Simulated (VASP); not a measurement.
# Cu3Pd (Pm-3m) in VASP: a series of runs, part 2 of 2

VASP 6.6.1. The steps go on from the part before.

## (4) Single point, r2SCAN (13.12 Å³/atom)

This run uses another cell than the first one, of 13.12 Å³/atom.

Input file POSCAR:

```
Cu3Pd
1.0
    3.7442032349      0.0000000000      0.0000000000
    0.0000000000      3.7442032349      0.0000000000
    0.0000000000      0.0000000000      3.7442032349
Cu Pd
3 1
Direct
    0.0000000000      0.5000000000      0.5000000000
    0.5000000000      0.0000000000      0.5000000000
    0.5000000000      0.5000000000      0.0000000000
    0.0000000000      0.0000000000      0.0000000000
```

Input file INCAR.step1:

```
SYSTEM = Cu3Pd
  ALGO = Normal
  EDIFF = 1E-4
  ENCUT = 520
  GGA = PE
  ISMEAR = 0
  LASPH = .True.
  LCHARG = .False.
  LREAL = .False.
  LWAVE = .True.
  NBANDS = 30
  NELM = 100
  PREC = Accurate
  SIGMA = 0.1
```

Input file INCAR.step2:

```
SYSTEM = Cu3Pd
  ALGO = Normal
  EDIFF = 1E-6
  ENCUT = 520
  ISIF = 2
  ISMEAR = 0
  ISTART = 1
  LASPH = .True.
  LCHARG = .False.
  LMIXTAU = .True.
  LREAL = .False.
  LWAVE = .False.
  METAGGA = R2SCAN
  NBANDS = 30
  NELM = 100
  PREC = Accurate
  SIGMA = 0.1
```

Input file KPOINTS:

```
k-points
0
Gamma
  12 12 12
  0 0 0
```

Potentials or basis: VASP PAW PBE potentials, release 64 (Cu, Pd).

Launch:

```console
$ cat potpaw_PBE.64/Cu/POTCAR potpaw_PBE.64/Pd/POTCAR > POTCAR
$ cp INCAR.step1 INCAR
$ mpirun -np 1 vasp_std > vasp.out
$ cp INCAR.step2 INCAR
$ mpirun -np 1 vasp_std > vasp.out
```

OUTCAR:

```text
SYSTEM = Cu3Pd
   EDIFF = 1E-6
   ENCUT = 520
   ISIF = 2
   ISMEAR = 0
   ISTART = 1
   LASPH = .True.
   LREAL = .False.
   METAGGA = R2SCAN
   NELM = 100
   PREC = Accurate

 ion  position               nearest neighbor table
   1  0.000  0.500  0.500-   2 2.65   3 2.65   4 2.65   3 2.65   4 2.65   2 2.65   4 2.65   4 2.65
                             2 2.65   3 2.65   3 2.65   2 2.65
   2  0.500  0.000  0.500-   1 2.65   3 2.65   4 2.65   3 2.65   4 2.65   1 2.65   3 2.65   3 2.65
                             1 2.65   4 2.65   4 2.65   1 2.65
   3  0.500  0.500  0.000-   1 2.65   2 2.65   4 2.65   1 2.65   2 2.65   2 2.65   4 2.65   2 2.65
                             1 2.65   4 2.65   1 2.65   4 2.65
   4  0.000  0.000  0.000-   1 2.65   2 2.65   3 2.65   1 2.65   2 2.65   1 2.65   3 2.65   1 2.65
                             2 2.65   3 2.65   2 2.65   3 2.65

  LATTYP: Found a simple cubic cell.
 ALAT       =     3.7442032349

  Lattice vectors:

 A1 = (   3.7442032349,   0.0000000000,   0.0000000000)
 A2 = (   0.0000000000,   3.7442032349,   0.0000000000)
 A3 = (   0.0000000000,   0.0000000000,   3.7442032349)

Analysis of symmetry for initial positions (statically):
=====================================================================
 Subroutine PRICEL returns:
 Original cell was already a primitive cell.

 Routine SETGRP: Setting up the symmetry group for a
 simple cubic supercell.

 Subroutine GETGRP returns: Found 48 space group operations
 (whereof 48 operations were pure point group operations)
 out of a pool of 48 trial point group operations.

The static configuration has the point symmetry O_h .

Analysis of symmetry for dynamics (positions and initial velocities):
=====================================================================
 Subroutine PRICEL returns:
 Original cell was already a primitive cell.

 Routine SETGRP: Setting up the symmetry group for a
 simple cubic supercell.

 Subroutine GETGRP returns: Found 48 space group operations
[... 128 lines left out ...]
  volume/ion in A,a.u.               =      13.12        88.56
  Fermi-wavevector in a.u.,A,eV,Ry     =   1.531810  2.894701 31.925280  2.346442
  Thomas-Fermi vector in A             =   2.639103
   LORBIT       =      0    0 simple, 1 ext, 2 COOP (PROOUT), +10 PAW based schemes
   METAGGA = R2SCAN    functional components
   LHFCALC =     F    Hartree Fock is set to
   AEXX    =    0.0000 exact exchange contribution
   IVDW    =     0    specifies the selected vdW correction
   LEPSILON=     F    determine dielectric tensor
   LRPA    =     F    only Hartree local field effects (RPA)
 non-spin polarized calculation
 Gauss-broadening in eV      SIGMA  =   0.10
  energy-cutoff  :      520.00
  volume of cell :       52.49
 maximum number of plane-waves:      1434
 NGX is ok and might be reduce to    28
   NGX = 13   NGY = 13   NGZ = 13

 number of electron      43.0000039 magnetization

 Free energy of the ion-electron system (eV)
  ---------------------------------------------------
  ext. energy  EPLUGINS =         0.00000000
  ---------------------------------------------------
  free energy    TOTEN  =       -55.78340749 eV

  energy without entropy =      -55.77664124  energy(sigma->0) =      -55.78002436

 E-fermi :   7.3340     XC(G=0): -13.5185

 val. band max:        7.2935361571   @ k =   0.4167   0.3333   0.0833
 cond. band min:       7.3421454286   @ k =   0.2500   0.0833   0.0000
 fundamental gap:      0.0486092716
 Fermi energy:         7.3339897171

 k-point     1 :       0.0000    0.0000    0.0000
  band No.  band energies     occupation
      1      -1.1491      2.00000
      2       2.3464      2.00000
      3       2.3464      2.00000
      4       3.0473      2.00000
      5       3.0473      2.00000
      6       3.0473      2.00000
[... 781 lines left out ...]
     29      19.4009      0.00000
     30      20.2369      0.00000

 [... further k-points ...]

------------------------ aborting loop because EDIFF is reached ----------------------------------------

  FORCE on cell =-STRESS in cart. coord.  units (eV):
  Direction    XX          YY          ZZ          XY          YZ          ZX
  --------------------------------------------------------------------------------------
  -------------------------------------------------------------------------------------
  Total       -2.5475212     -2.5475212     -2.5475212      0.0000000      0.0000000     -0.0000000
  in kB      -77.7589077    -77.7589077    -77.7589077      0.0000000      0.0000000     -0.0000000
  external PRESSURE =     -77.7589077 kB  Pullay stress =       0.0000000 kB

 VOLUME and BASIS-vectors are now :
 -----------------------------------------------------------------------------
  energy-cutoff  :      520.00
  volume of cell :       52.49
      direct lattice vectors                 reciprocal lattice vectors
     3.744203235  0.000000000  0.000000000     0.267079519  0.000000000  0.000000000
     0.000000000  3.744203235  0.000000000     0.000000000  0.267079519  0.000000000
     0.000000000  0.000000000  3.744203235     0.000000000  0.000000000  0.267079519

 POSITION                                       TOTAL-FORCE (eV/Angst)
 -----------------------------------------------------------------------------------
      0.00000      1.87210      1.87210         0.000000      0.000000      0.000000
      1.87210      0.00000      1.87210         0.000000      0.000000      0.000000
      1.87210      1.87210      0.00000         0.000000      0.000000      0.000000
      0.00000      0.00000      0.00000         0.000000      0.000000      0.000000
 -----------------------------------------------------------------------------------
    total drift:                                0.000000      0.000000      0.000000

  FREE ENERGIE OF THE ION-ELECTRON SYSTEM (eV)
  ---------------------------------------------------
  free  energy   TOTEN  =       -55.7834074869 eV

  energy  without entropy=      -55.7766412430  energy(sigma->0) =      -55.78002436
```

OUTCAR.step1:

```text
SYSTEM = Cu3Pd
   EDIFF = 1E-4
   ENCUT = 520
   GGA = PE
   ISMEAR = 0
[... 1025 lines left out ...]
      0.00000      1.87210      1.87210         0.000000      0.000000      0.000000
      1.87210      0.00000      1.87210         0.000000      0.000000      0.000000
      1.87210      1.87210      0.00000         0.000000      0.000000      0.000000
      0.00000      0.00000      0.00000         0.000000      0.000000      0.000000
 -----------------------------------------------------------------------------------
    total drift:                                0.000000      0.000000      0.000000

  FREE ENERGIE OF THE ION-ELECTRON SYSTEM (eV)
  ---------------------------------------------------
  free  energy   TOTEN  =       -16.8078705769 eV

  energy  without entropy=      -16.8005821633  energy(sigma->0) =      -16.80422637
```

Wall time 3.6 min (1 thread of AMD EPYC 9R45 (Zen 5), shared host); peak memory 0.22 GiB.

Results:

```
Free energy            : -55.7834 eV
Pressure               : -7.8 GPa
Band gap on the k mesh : zero (an odd number of electrons rules out a gap without spin polarisation)
```

Caveat: the cell stands under tension; the PAW data sets were made with another functional, which shifts forces and pressure a little.

## (5) Single point, r2SCAN (13.62 Å³/atom)

This run uses another cell than the first one, of 13.62 Å³/atom.

Input file POSCAR:

```
Cu3Pd
1.0
    3.7907198327      0.0000000000      0.0000000000
    0.0000000000      3.7907198327      0.0000000000
    0.0000000000      0.0000000000      3.7907198327
Cu Pd
3 1
Direct
    0.0000000000      0.5000000000      0.5000000000
    0.5000000000      0.0000000000      0.5000000000
    0.5000000000      0.5000000000      0.0000000000
    0.0000000000      0.0000000000      0.0000000000
```

Input file INCAR.step1:

```
SYSTEM = Cu3Pd
ALGO = Normal
EDIFF = 1E-4
ENCUT = 520
GGA = PE
ISMEAR = 0
LASPH = .True.
LCHARG = .False.
LREAL = .False.
LWAVE = .True.
NBANDS = 30
NELM = 80
PREC = Accurate
SIGMA = 0.1
```

Input file INCAR.step2:

```
SYSTEM = Cu3Pd
ALGO = Normal
EDIFF = 1E-6
ENCUT = 520
ISIF = 2
ISMEAR = 0
ISTART = 1
LASPH = .True.
LCHARG = .False.
LMIXTAU = .True.
LREAL = .False.
LWAVE = .False.
METAGGA = R2SCAN
NBANDS = 30
NELM = 80
PREC = Accurate
SIGMA = 0.1
```

KPOINTS is that of step 4.

Launch:

```console
$ cat potpaw_PBE.64/Cu/POTCAR potpaw_PBE.64/Pd/POTCAR > POTCAR
$ cp INCAR.step1 INCAR
$ mpirun -np 1 vasp_std > vasp.out
$ cp INCAR.step2 INCAR
$ mpirun -np 1 vasp_std > vasp.out
```

Run time: 3.9 min. Hardware: 1 thread of AMD EPYC 9R45 (Zen 5), shared host; peak memory 0.22 GiB.

The run converged. Its results:

| Item | Value |
| --- | --- |
| Free energy | -55.6608 eV |
| Pressure | -12.1 GPa |
| Band gap on the k mesh | zero (an odd number of electrons rules out a gap without spin polarisation) |

Levels at points of the mesh, in eV from the Fermi level:
| k point | band 18 | band 19 | band 20 | band 21 | band 22 | band 23 | band 24 | band 25 |
| --- | --- | --- | --- | --- | --- | --- | --- | --- |
| (0.00, 0.00, 0.00) | -0.90 | -0.49 | -0.49 | -0.49 | 2.30 | 2.30 | 2.30 | 8.05 |
| (0.50, 0.00, 0.00) | -1.60 | -1.46 | -1.22 | -1.21 | -0.51 | 6.99 | 6.99 | 7.13 |
| (0.50, 0.50, 0.00) | -1.79 | -1.55 | -1.55 | 0.00 | 0.00 | 1.03 | 1.15 | 9.26 |
| (0.50, 0.50, 0.50) | -0.94 | -0.80 | -0.80 | -0.49 | 0.14 | 0.14 | 0.14 | 4.69 |

Caveat: the cell stands under tension; the PAW data sets were made with another functional, which shifts forces and pressure a little.

## (6) Overview

```tsv
cell	gap on the mesh (eV)	pressure (GPa)
a = 3.690 Å, 4 atoms	none	-1.5
a = 3.709 Å, 4 atoms	none	-3.8
a = 3.744 Å, 4 atoms	none	-7.8
a = 3.791 Å, 4 atoms	none	-12.1
```

Alike in all rows: task single point; level r2SCAN; potentials or basis VASP PAW PBE potentials, release 64 (Cu, Pd); no spin polarisation; k mesh 12 × 12 × 12; cutoff (eV) 520; smearing gaussian 0.1 eV.

Caveats: the PAW data sets were made with another functional, which shifts forces and pressure a little; the cell stands under tension (at least some runs).

Absolute energies hang on the potentials; compare differences alone.

The gap in the log of VASP goes by the Fermi energy; the results here count the filled bands.